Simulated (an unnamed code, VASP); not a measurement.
## CaF2 (Fluorite) in two plane-wave programs

One calculation is typed for both programs; each brings its own data sets and cutoff. How far apart do they land? The cell comes out of the VASP series on this material, whose earlier steps may have relaxed, scaled or displaced it; both programs get it as it stands.

Main program and level: unnamed code; plane waves, with VASP 6.6.1 beside it; relaxation of cell and atoms at LDA and relaxation of cell and atoms at PBEsol with D3(BJ).

## (1) The starting structure

It takes space group Fm-3m (No. 225, cubic). The conventional cell has a = 5.337 Å, b = 5.337 Å, c = 5.337 Å, α = 90.00°, β = 90.00°, γ = 90.00°. Nearest to Ca lie 8 F at 2.31 Å. Nearest to F lie 4 Ca at 2.31 Å. Farther neighbours and most contacts between anions are not listed.

As a file:

```cif
data_structure
_symmetry_space_group_name_H-M 'P 1'
_symmetry_Int_Tables_number 1
_cell_length_a 3.7740
_cell_length_b 3.7740
_cell_length_c 3.7740
_cell_angle_alpha 60.000
_cell_angle_beta 60.000
_cell_angle_gamma 60.000
_cell_volume 38.01
loop_
_atom_site_label
_atom_site_type_symbol
_atom_site_fract_x
_atom_site_fract_y
_atom_site_fract_z
_atom_site_occupancy
Ca1 Ca 0.00000 0.00000 0.00000 1
F2 F 0.75000 0.75000 0.75000 1
F3 F 0.25000 0.25000 0.25000 1
```

## (2) the unnamed code: relaxation of cell and atoms, LDA

The unnamed code runs on its default PAW (the set named soft_2) files.

The relaxed volume is the usual yardstick between codes: its relative difference is about their pressure difference at one cell divided by the bulk modulus.

input.yaml

```yaml
crystal:
  lattice:
    - [0.0, 2.6686038435, 2.6686038435]
    - [2.6686038435, 0.0, 2.6686038435]
    - [2.6686038435, 2.6686038435, 0.0]
  atoms:
    - { symbol: Ca, position: [0.0, 0.0, 0.0] }
    - { symbol: F, position: [0.75, 0.75, 0.75] }
    - { symbol: F, position: [0.25, 0.25, 0.25] }
hamiltonian:
  xc: lda
  pseudopotentials: { kind: paw }
kpoints:
  mp_grid: { grid: [10, 10, 10] }
scf:
  occupations: { method: gaussian, width: 0.03 }
relax:
  f_tol: 0.01
  max_steps: 60
  cell: { stress_tol: 0.05 }
output:
  forces: true
  stress: true
  write_density: true
  write_potential: true
  elf: true
  volumetric_format: npy
```

The run is started by

```console
> dft run input.yaml --threads 4 --pin off --max-ram 9216MiB --backend cpu --events-out ev --progress --plain --runs-dir out
```

Numbers of over 12 decimals in the logs are rounded to 6 here.

Output:

```text
Engine: dft, x86_64-unknown-linux-gnu
Pseudopotentials: kind: paw
Pseudopotential: Ca, paw, valence charge 10, recommended cutoff 420 eV (normal), Ca.paw
Pseudopotential: F, paw, valence charge 7, recommended cutoff 420 eV (normal), F.paw
Functional definition: SPW92
  exchange = slater_x
  correlation = pw_c
Crystal: 3 atoms, lattice volume = 38.009 Å³
Basis set: ecut = 420 eV, 725 PW (Γ)
Bands: 16, of which v1, the nominal top of the filled ones, is band 12 counted from 1 (11 counted from 0)
Symmetry: 48 space group operations
Space group: Fm-3m (ITA 225), of the structure as read, at distance tolerance 3.4e-5 Å
k-points: 47 of 1000
Non-local potential: Ca, projectors of the file, l = 0: 3, l = 1: 2, l = 2: 2
Non-local potential: F, projectors of the file, l = 0: 2, l = 1: 2, l = 2: 1
PAW form: soft (Blöchl's): semilocal exchange-correlation on the pseudo side does not see the compensation charge
PAW frozen core: Ca, regenerated for the run's functional, and the local potential with it (the file was generated under x = pbe(κ = 0.804, μ = 0.219515), c = pbe(β = 0.066725))
PAW frozen core: F, regenerated for the run's functional, and the local potential with it (the file was generated under x = pbe(κ = 0.804, μ = 0.219515), c = pbe(β = 0.066725))
PAW one-centre angular grid: Ca, 110 points (default); XC on 64 Gauss nodes
PAW one-centre angular grid: F, 110 points (default); XC on 64 Gauss nodes
Initial density: superposition of atomic densities (neutral atoms: chi_scale 0, normalization atom), corrected by the library's trained network
Initial wavefunctions: pseudopotential atomic-orbital guess
Functional: x = slater, c = lda
SCF iter   1: F=—  HF=-3366.688033 eV  |F-HF|=—  |Δ(HF+E_count)|=         —  Δρ=1.96e-2  dr2=1.03e-1  ethr=1.77e-3  ⟨swp⟩=6.7  Hψ=4684  notcnv=0
preconditioner: auto → none  [insulator: Δε(μ)=7.067 eV  Ē_g=18.349 eV  σ=0.030 eV  W_gap=1.00  n_scr=14 (ndim 8)  ℏωp=28.3 eV  f_vac=0.104  D(μ)=0.00/eV (n_scr^D=0)  ε∞_Penn≈3.4]
SCF iter   2: F=—  HF=-3366.661486 eV  |F-HF|=—  |Δ(HF+E_count)|=   2.65e-2  Δρ=1.02e-2  dr2=1.87e-2  ethr=4.31e-4  ⟨swp⟩=2.0  Hψ=1781  notcnv=0
SCF iter   3: F=—  HF=-3366.655444 eV  |F-HF|=—  |Δ(HF+E_count)|=   6.04e-3  Δρ=2.03e-3  dr2=7.99e-4  ethr=7.79e-5  ⟨swp⟩=2.0  Hψ=1267  notcnv=0
SCF iter   4: F=—  HF=-3366.655202 eV  |F-HF|=—  |Δ(HF+E_count)|=   2.42e-4  Δρ=4.82e-4  dr2=2.38e-5  ethr=3.33e-6  ⟨swp⟩=2.6  Hψ=1288  notcnv=0
SCF iter   5: F=—  HF=-3366.655195 eV  |F-HF|=—  |Δ(HF+E_count)|=   7.24e-6  Δρ=3.36e-5  dr2=1.74e-7  ethr=9.90e-8  ⟨swp⟩=2.2  Hψ=1110  notcnv=0
SCF iter   6: F=-3366.655195 eV  HF=-3366.655195 eV  |F-HF|=2.94e-9  |Δ(HF+E_count)|=   7.62e-9  Δρ=3.69e-6  dr2=3.54e-9  ethr=4.17e-10  ⟨swp⟩=7.8  Hψ=4114  notcnv=0
SCF 1 converged in 6 iterations: F = -3366.655195 eV  dr2 = 3.54e-9
  greatest PAW one-centre occupation: 0.996 electrons in one spin orbital (limit 2), on the Ca atom at site 0 (counted from 0), in its partial waves of l = 0
relax step   1: F+E_penalty+E_count = -3366.65519485 eV  Δ(F+E_penalty+E_count) = +0.000e0 eV  max|allowed force component| = 2.313e-18 eV/Å  Δτ_max = 0.0000 Å  P = -0.637 GPa  Ω = 38.009 Å³  (6 SCF iters, dr2 threshold 1.00e-7 eV, accepted)
[...]
relax step   2: F+E_penalty+E_count = -3366.65665799 eV  Δ(F+E_penalty+E_count) = -1.463e-3 eV  max|allowed force component| = 2.737e-17 eV/Å  Δτ_max = 0.0000 Å  P = -0.097 GPa  Ω = 37.822 Å³  energy of the carried Pulay correction = +1.035e-3 eV  (4 SCF iters, dr2 threshold 3.00e-7 eV, accepted)
[...]
relax step   3: F+E_penalty+E_count = -3366.65685256 eV  Δ(F+E_penalty+E_count) = -1.946e-4 eV  max|allowed force component| = 3.720e-17 eV/Å  Δτ_max = 0.0000 Å  P = +0.001 GPa  Ω = 37.789 Å³  energy of the carried Pulay correction = +1.220e-3 eV  (4 SCF iters, dr2 threshold 2.33e-8 eV, accepted)
[...]
relax step   4: F+E_penalty+E_count = -3366.65579133 eV  Δ(F+E_penalty+E_count) = +1.061e-3 eV  max|allowed force component| = 5.744e-17 eV/Å  Δτ_max = 0.0000 Å  P = -0.057 GPa  Ω = 37.789 Å³  stress off target by 5.68e-2 GPa  SCF on the basis re-selected at this cell (its energy is not comparable with the rows above)  (5 SCF iters)
[...]
relax step   5: F+E_penalty+E_count = -3366.65590103 eV  Δ(F+E_penalty+E_count) = -1.097e-4 eV  max|allowed force component| = 4.356e-17 eV/Å  Δτ_max = 0.0000 Å  P = -0.003 GPa  Ω = 37.770 Å³  energy of the carried Pulay correction = +1.061e-4 eV  (4 SCF iters, dr2 threshold 8.06e-9 eV, accepted)
[...]
relax step   6: F+E_penalty+E_count = -3366.65579146 eV  Δ(F+E_penalty+E_count) = +1.096e-4 eV  max|allowed force component| = 3.893e-17 eV/Å  Δτ_max = 0.0000 Å  P = -0.005 GPa  Ω = 37.770 Å³  stress off target by 5.48e-3 GPa  SCF on the basis re-selected at this cell (its energy is not comparable with the rows above)  (5 SCF iters)
basis re-selected at this cell: Δ(F+E_penalty+E_count) = +1.096e-4 eV, ΔP = -0.003 GPa vs the last step (what re-selecting the basis moved, of the pressure what is left beyond the Pulay correction that the steps carried, after the strain that the cell walked since its last selection, with what the two solves' SCF thresholds leave and, on support functions, any second-order correction that the steps lacked; it is no m [...]
SCF converged after 5 iterations
Free energy (F): -3366.655791 eV
Harris-Foulkes:  -3366.655791 eV  (|F-HF|=4.55e-13)
Internal energy: -3366.655791 eV  (E = F + TS)
E sigma→0 (E₀):  -3366.655791 eV
Fermi energy:    7.344845 eV
--- Per-component energies (eV) ---
  E_band       = -173.910875
  E_kinetic    = 691.841954
  E_local      = -1725.567379  (includes V_loc(G=0)·N_el)
  E_nonlocal   = 218.430986
  E_hartree    = 608.368936
  E_xc         = -293.506552
  E_vxc        = -374.965251  (∫ρ·V_xc dr)
  E_paw        = -1191.635701  (= ΣΔE_a)
  E_vpaw       = -200.393144  (= ΣTr[D̂ρ^β])
  E_aug_tail   = 0.004083  (compensation charges beyond the density's cutoff)
  E_ewald      = -1675.101787
  E_core_change = 0.509669  (= ΣΔE_core)
  E_smearing   = -0.000000  (= −TS)
  E_closure    = 0.000000  (closes the sum)
  Σ components = -3366.655791   (vs F -3366.655791, Δ=0.00e0)
--- Forces (eV/Å), atoms counted from 1 ---
  atom   1  Ca     0.00000000    -0.00000000    -0.00000000
  atom   2  F     -0.00000000    -0.00000000    -0.00000000
  atom   3  F      0.00000000     0.00000000     0.00000000
  max |Σ_I F_I| component: 6.94e-18 eV/Å
--- Stress (GPa, compression-positive) ---
       -0.005477      -0.000000      -0.000000
        0.000000      -0.005477      -0.000000
        0.000000       0.000000      -0.005477
  P = ⅓ Tr σ = -0.0055 GPa (-0.055 kbar)
--- Band table (eV; the first three rows and the last of 47) ---
  k-point 0: bands = [... 8 lower, 1.2407, 3.3832, 3.3832, 3.3832, 11.0354, 12.9776, 12.9776, 15.4573]
  k-point 1: bands = [... 8 lower, 1.3439, 3.2467, 3.3300, 3.3300, 11.3107, 13.0050, 13.0050, 15.3416]
  k-point 2: bands = [... 8 lower, 1.6095, 2.9274, 3.1883, 3.1883, 11.9874, 13.0747, 13.0747, 15.1040]
  k-point 46: bands = [... 8 lower, 2.3064, 2.7250, 3.3175, 3.5642, 12.0515, 13.7212, 13.8100, 14.1825]
--- Relaxed structure (4 steps of the walk, 4 accepted, 2 SCFs on fresh bases) ---
  F+E_penalty+E_count = -3366.65579146 eV   max|allowed force component| = 3.893e-17 eV/Å   (the final SCF, on the basis selected at the relaxed cell)
  cell:  # Å, volume = 37.7695 Å³
    - [0, 2.662996, 2.662996]
    - [2.662996, 0, 2.662996]
    - [2.662996, 2.662996, 0]
  atoms:
    - { symbol: Ca, position: [0, 0, 0] }
    - { symbol: F, position: [0.750000, 0.750000, 0.750000] }
    - { symbol: F, position: [0.250000, 0.250000, 0.250000] }
```

Wall time 1.3 s (4 threads of AMD EPYC 9B45 (Zen 5), shared host); peak memory 0.38 GiB; 3.8 s of CPU time.

## (3) VASP: relaxation of cell and atoms, LDA

The same cell, functional (in two slightly different forms), mesh and smearing now go to VASP, with its own data sets and cutoff.

Lines of VASP's logs that name or quote its potential files are left out.

INCAR

```
SYSTEM = CaF2
PREC = Accurate
ENCUT = 520
EDIFF = 1E-07
NELM = 100
ISMEAR = 0
SIGMA = 0.03
LREAL = .FALSE.
ALGO = Normal
GGA = CA
NBANDS = 18
LORBIT = 11
LWAVE = .FALSE.
LCHARG = .FALSE.
KPAR = 4
IBRION = 2
NSW = 50
ISIF = 3
EDIFFG = -0.002
```

POSCAR

```
CaF2
1.0
    0.0000000000      2.6686038435      2.6686038435
    2.6686038435      0.0000000000      2.6686038435
    2.6686038435      2.6686038435      0.0000000000
Ca F
1 2
Direct
    0.0000000000      0.0000000000      0.0000000000
    0.7500000000      0.7500000000      0.7500000000
    0.2500000000      0.2500000000      0.2500000000
```

KPOINTS

```
Automatic mesh
0
Gamma
10 10 10
0 0 0
```

The projector-augmented-wave data sets are Ca_sv and F (LDA family, release 64).

The run is started by

```console
> mpirun -np 4 vasp_std
```

Output:

```text
[banner, memory and clock lines left out]
running    4 mpi-ranks, on    1 nodes
 distrk:  each k-point on    1 cores,    4 groups
 distr:  one band on    1 cores,    1 groups

 POSCAR found type information on POSCAR CaF
 POSCAR found :  2 types and       3 ions
 LDA part: xc-table for (Slater(with rela. corr.)+CA(PZ))
 , standard interpolation
 POSCAR, INCAR and KPOINTS ok, starting setup
 FFT: planning ... GRIDC
 FFT: planning ... GRID_SOFT
 FFT: planning ... GRID
 WAVECAR not read
 entering main loop
       N       E                     dE             d eps       ncg     rms          rms(c)
DAV:   1     0.212578464947E+03    0.21258E+03   -0.13757E+04  1692   0.137E+03
DAV:   2    -0.960207429187E+01   -0.22218E+03   -0.21615E+03  2084   0.361E+02
DAV:   3    -0.199263880389E+02   -0.10324E+02   -0.10297E+02  1794   0.838E+01
DAV:   4    -0.202845136965E+02   -0.35813E+00   -0.35773E+00  2862   0.127E+01
DAV:   5    -0.202874091055E+02   -0.28954E-02   -0.28953E-02  1862   0.115E+00    0.770E+00
DAV:   6    -0.190688280880E+02    0.12186E+01   -0.53109E+00  1730   0.164E+01    0.303E+00
DAV:   7    -0.190268502079E+02    0.41978E-01   -0.15551E-01  1976   0.373E+00    0.165E+00
DAV:   8    -0.190066348290E+02    0.20215E-01   -0.31031E-02  2098   0.195E+00    0.168E-01
DAV:   9    -0.190070618452E+02   -0.42702E-03   -0.42872E-03  2360   0.505E-01    0.112E-01
DAV:  10    -0.190072005144E+02   -0.13867E-03   -0.37307E-04  1910   0.167E-01    0.217E-02
DAV:  11    -0.190072064039E+02   -0.58895E-05   -0.23136E-05  1978   0.523E-02    0.943E-03
DAV:  12    -0.190072057133E+02    0.69058E-06   -0.78609E-06  2680   0.265E-02    0.323E-03
DAV:  13    -0.190072058294E+02   -0.11609E-06   -0.12793E-06  1884   0.110E-02    0.229E-03
DAV:  14    -0.190072057455E+02    0.83919E-07   -0.44650E-07  1768   0.488E-03
   1 F= -.19007206E+02 E0= -.19007206E+02  d E =-.190072E+02
 curvature:   0.00 expect dE= 0.000E+00 dE for cont linesearch  0.000E+00
 trial: gam= 0.00000 g(F)=  0.709E-46 g(S)=  0.267E-05 ort = 0.000E+00 (trialstep = 0.100E+01)
 search vector abs. value=  0.267E-05
 bond charge predicted
       N       E                     dE             d eps       ncg     rms          rms(c)
DAV:   1    -0.190072358241E+02   -0.29995E-04   -0.64056E-04  1950   0.241E-01    0.411E-02
DAV:   2    -0.190072096924E+02    0.26132E-04   -0.11654E-04  1836   0.840E-02    0.107E-02
DAV:   3    -0.190072070213E+02    0.26711E-05   -0.52524E-06  2388   0.270E-02    0.441E-03
DAV:   4    -0.190072066582E+02    0.36313E-06   -0.27545E-06  2624   0.122E-02    0.157E-03
DAV:   5    -0.190072066659E+02   -0.77807E-08   -0.36304E-08  1092   0.187E-03
   2 F= -.19007207E+02 E0= -.19007207E+02  d E =-.920478E-06
 trial-energy change:   -0.000001  1 .order   -0.000001   -0.000003   -0.000000
 step:   1.0321(harm=  1.0321)  dis= 0.00000  next Energy=   -19.007207 (dE=-0.138E-05)
 reached required accuracy - stopping structural energy minimisation
```

Hardware: 4 MPI ranks of AMD EPYC 7R43 (Zen 3), shared host.

OUTCAR, selected parts (step 3):

```text
ion  position               nearest neighbor table
   1  0.000  0.000  0.000-   2 2.31   3 2.31   2 2.31   2 2.31   2 2.31   3 2.31   3 2.31   3 2.31

  LATTYP: Found a face centered cubic cell.
 ALAT       =     5.3372076870

 Subroutine GETGRP returns: Found 48 space group operations
 (whereof 48 operations were pure point group operations)

The static configuration has the point symmetry O_h .

 Found     47 irreducible k-points:

   k-points           NKPTS =     47   k-points in BZ     NKDIM =     47   number of bands    NBANDS=     18

   dimension x,y,z NGX =    28 NGY =   28 NGZ =   28
   dimension x,y,z NGXF=    56 NGYF=   56 NGZF=   56

   ENCUT  =  520.0 eV  38.22 Ry    6.18 a.u.   7.02  7.02  7.02*2*pi/ulx,y,z

   NELECT =      24.0000    total number of electrons

 k-points in reciprocal lattice and weights: Automatic mesh
   0.00000000  0.00000000  0.00000000       0.001
   0.10000000  0.00000000  0.00000000       0.008
   0.20000000  0.00000000  0.00000000       0.008
   0.30000000  0.00000000  0.00000000       0.008
   0.40000000  0.00000000  0.00000000       0.008
   0.50000000  0.00000000  0.00000000       0.004
   0.10000000  0.10000000  0.00000000       0.006
   0.20000000  0.10000000  0.00000000       0.024
   0.30000000  0.10000000  0.00000000       0.024
[...]
-0.30000000  0.40000000  0.20000000       0.024
  -0.30000000  0.50000000  0.20000000       0.012

 average (electrostatic) potential at core
       1 -44.9552       2 -76.5023       3 -76.5023

 E-fermi :  -0.6927

 k-point     1 :       0.0000    0.0000    0.0000
  band No.  band energies     occupation
    ...
      8      -3.3691      2.00000
      9      -3.3691      2.00000
     10      -1.2351      2.00000
     11      -1.2351      2.00000
     12      -1.2351      2.00000
     13       6.3556      0.00000
     14       8.3201      0.00000
     15       8.3201      0.00000
     16      10.7883      0.00000
     17      10.7883      0.00000
    ...

 k-point     2 :       0.1000    0.0000    0.0000
  band No.  band energies     occupation
    ...
      8      -3.3163      2.00000
      9      -3.2664      2.00000
     10      -1.3711      2.00000
     11      -1.2880      2.00000
     12      -1.2880      2.00000
     13       6.6307      0.00000
     14       8.3473      0.00000
     15       8.3473      0.00000
     16      10.6721      0.00000
     17      10.7552      0.00000
    ...

 k-point     3 :       0.2000    0.0000    0.0000
  band No.  band energies     occupation
    ...
      8      -3.1717      2.00000
      9      -3.0018      2.00000
     10      -1.6904      2.00000
     11      -1.4288      2.00000
     12      -1.4288      2.00000
     13       7.3081      0.00000
     14       8.4168      0.00000
     15       8.4168      0.00000
     16      10.4345      0.00000
     17      10.6703      0.00000
    ...

  Total       -0.0002314     -0.0002314     -0.0002314      0.0000000      0.0000000      0.0000000
  in kB       -0.0097591     -0.0097591     -0.0097591      0.0000000      0.0000000      0.0000000
  external PRESSURE =      -0.0097591 kB  Pullay stress =       0.0000000 kB

  energy-cutoff  :      520.00
  volume of cell :       37.99
      direct lattice vectors                 reciprocal lattice vectors
     0.000000000  2.668284324  2.668284324    -0.187386327  0.187386327  0.187386327
     2.668284324 -0.000000000  2.668284324     0.187386327 -0.187386327  0.187386327
     2.668284324  2.668284324  0.000000000     0.187386327  0.187386327 -0.187386327

 POSITION                                       TOTAL-FORCE (eV/Angst)
 -----------------------------------------------------------------------------------
      0.00000      2.66828      2.66828        -0.000000     -0.000000      0.000000
      4.00243      4.00243      4.00243        -0.000000     -0.000000     -0.000000
      1.33414      1.33414      1.33414         0.000000      0.000000     -0.000000
 -----------------------------------------------------------------------------------
    total drift:                               -0.000000     -0.000000      0.000000

  FREE ENERGIE OF THE ION-ELECTRON SYSTEM (eV)
  ---------------------------------------------------
  free  energy   TOTEN  =       -19.0072066659 eV

  energy  without entropy=      -19.0072066659  energy(sigma->0) =      -19.00720667

 reached required accuracy - stopping structural energy minimisation

 total charge
# of ion       s       p       d       tot
------------------------------------------
    1        2.026   5.873   0.259   8.158
    2        1.725   4.376   0.000   6.101
    3        1.725   4.376   0.000   6.101
--------------------------------------------------
tot          5.477  14.625   0.259  20.361

[... 3 further parts left out ...]
```

CONTCAR:

```
CaF2
   1.00000000000000
     0.0000000000000000    2.6682843243560046    2.6682843243560046
     2.6682843243560046   -0.0000000000000000    2.6682843243560046
     2.6682843243560046    2.6682843243560046    0.0000000000000000
  Ca              F
     1     2
Direct
     1.0000000000000000    0.0000000000000000    0.0000000000000000
     0.7500000000000000    0.7500000000000000    0.7500000000000000
     0.2500000000000000    0.2500000000000000    0.2500000000000000
```

## (4) Comparison

Known differences besides the PAW data sets themselves: the two LDA forms differ slightly; both relaxations stop at a tolerance, which leaves soft axes loose, and VASP keeps its plane-wave basis; the cutoff is 420 eV in the unnamed code and 520 eV in VASP; the unnamed code makes its cores anew for this functional, VASP keeps those of its LDA data sets; the unnamed code adds a Pulay correction to the stress that steers its cell, VASP none. Total energies have different zeros and are not compared.

Compared:

```
                                         quantity  unnamed  VASP  difference
                                      volume (Å³)   37.77  37.99     -0.59 %
edge a after relaxation, in the typed setting (Å)   3.766  3.773     -0.20 %
```

The walks stopped with -0.01 GPa left in the unnamed code and 0.00 GPa in VASP; each walk ends within a tolerance, so the volume difference is uncertain by about these residues over the bulk modulus, most in soft cells.

[end of part 1 of 2]

[Lines on the potential files, build, host, timing and source positions are cut from VASP's logs without a mark.]

[Logs are printed without paths, hosts, clocks, repeated set-up lines and the standing remarks that a program may print on its own settings, such as how far it seeks lower states.]

[Hosts, paths, dates, database ids (printed as entryN), source tags and the programs' standing remarks are cut or masked in the printed files.]
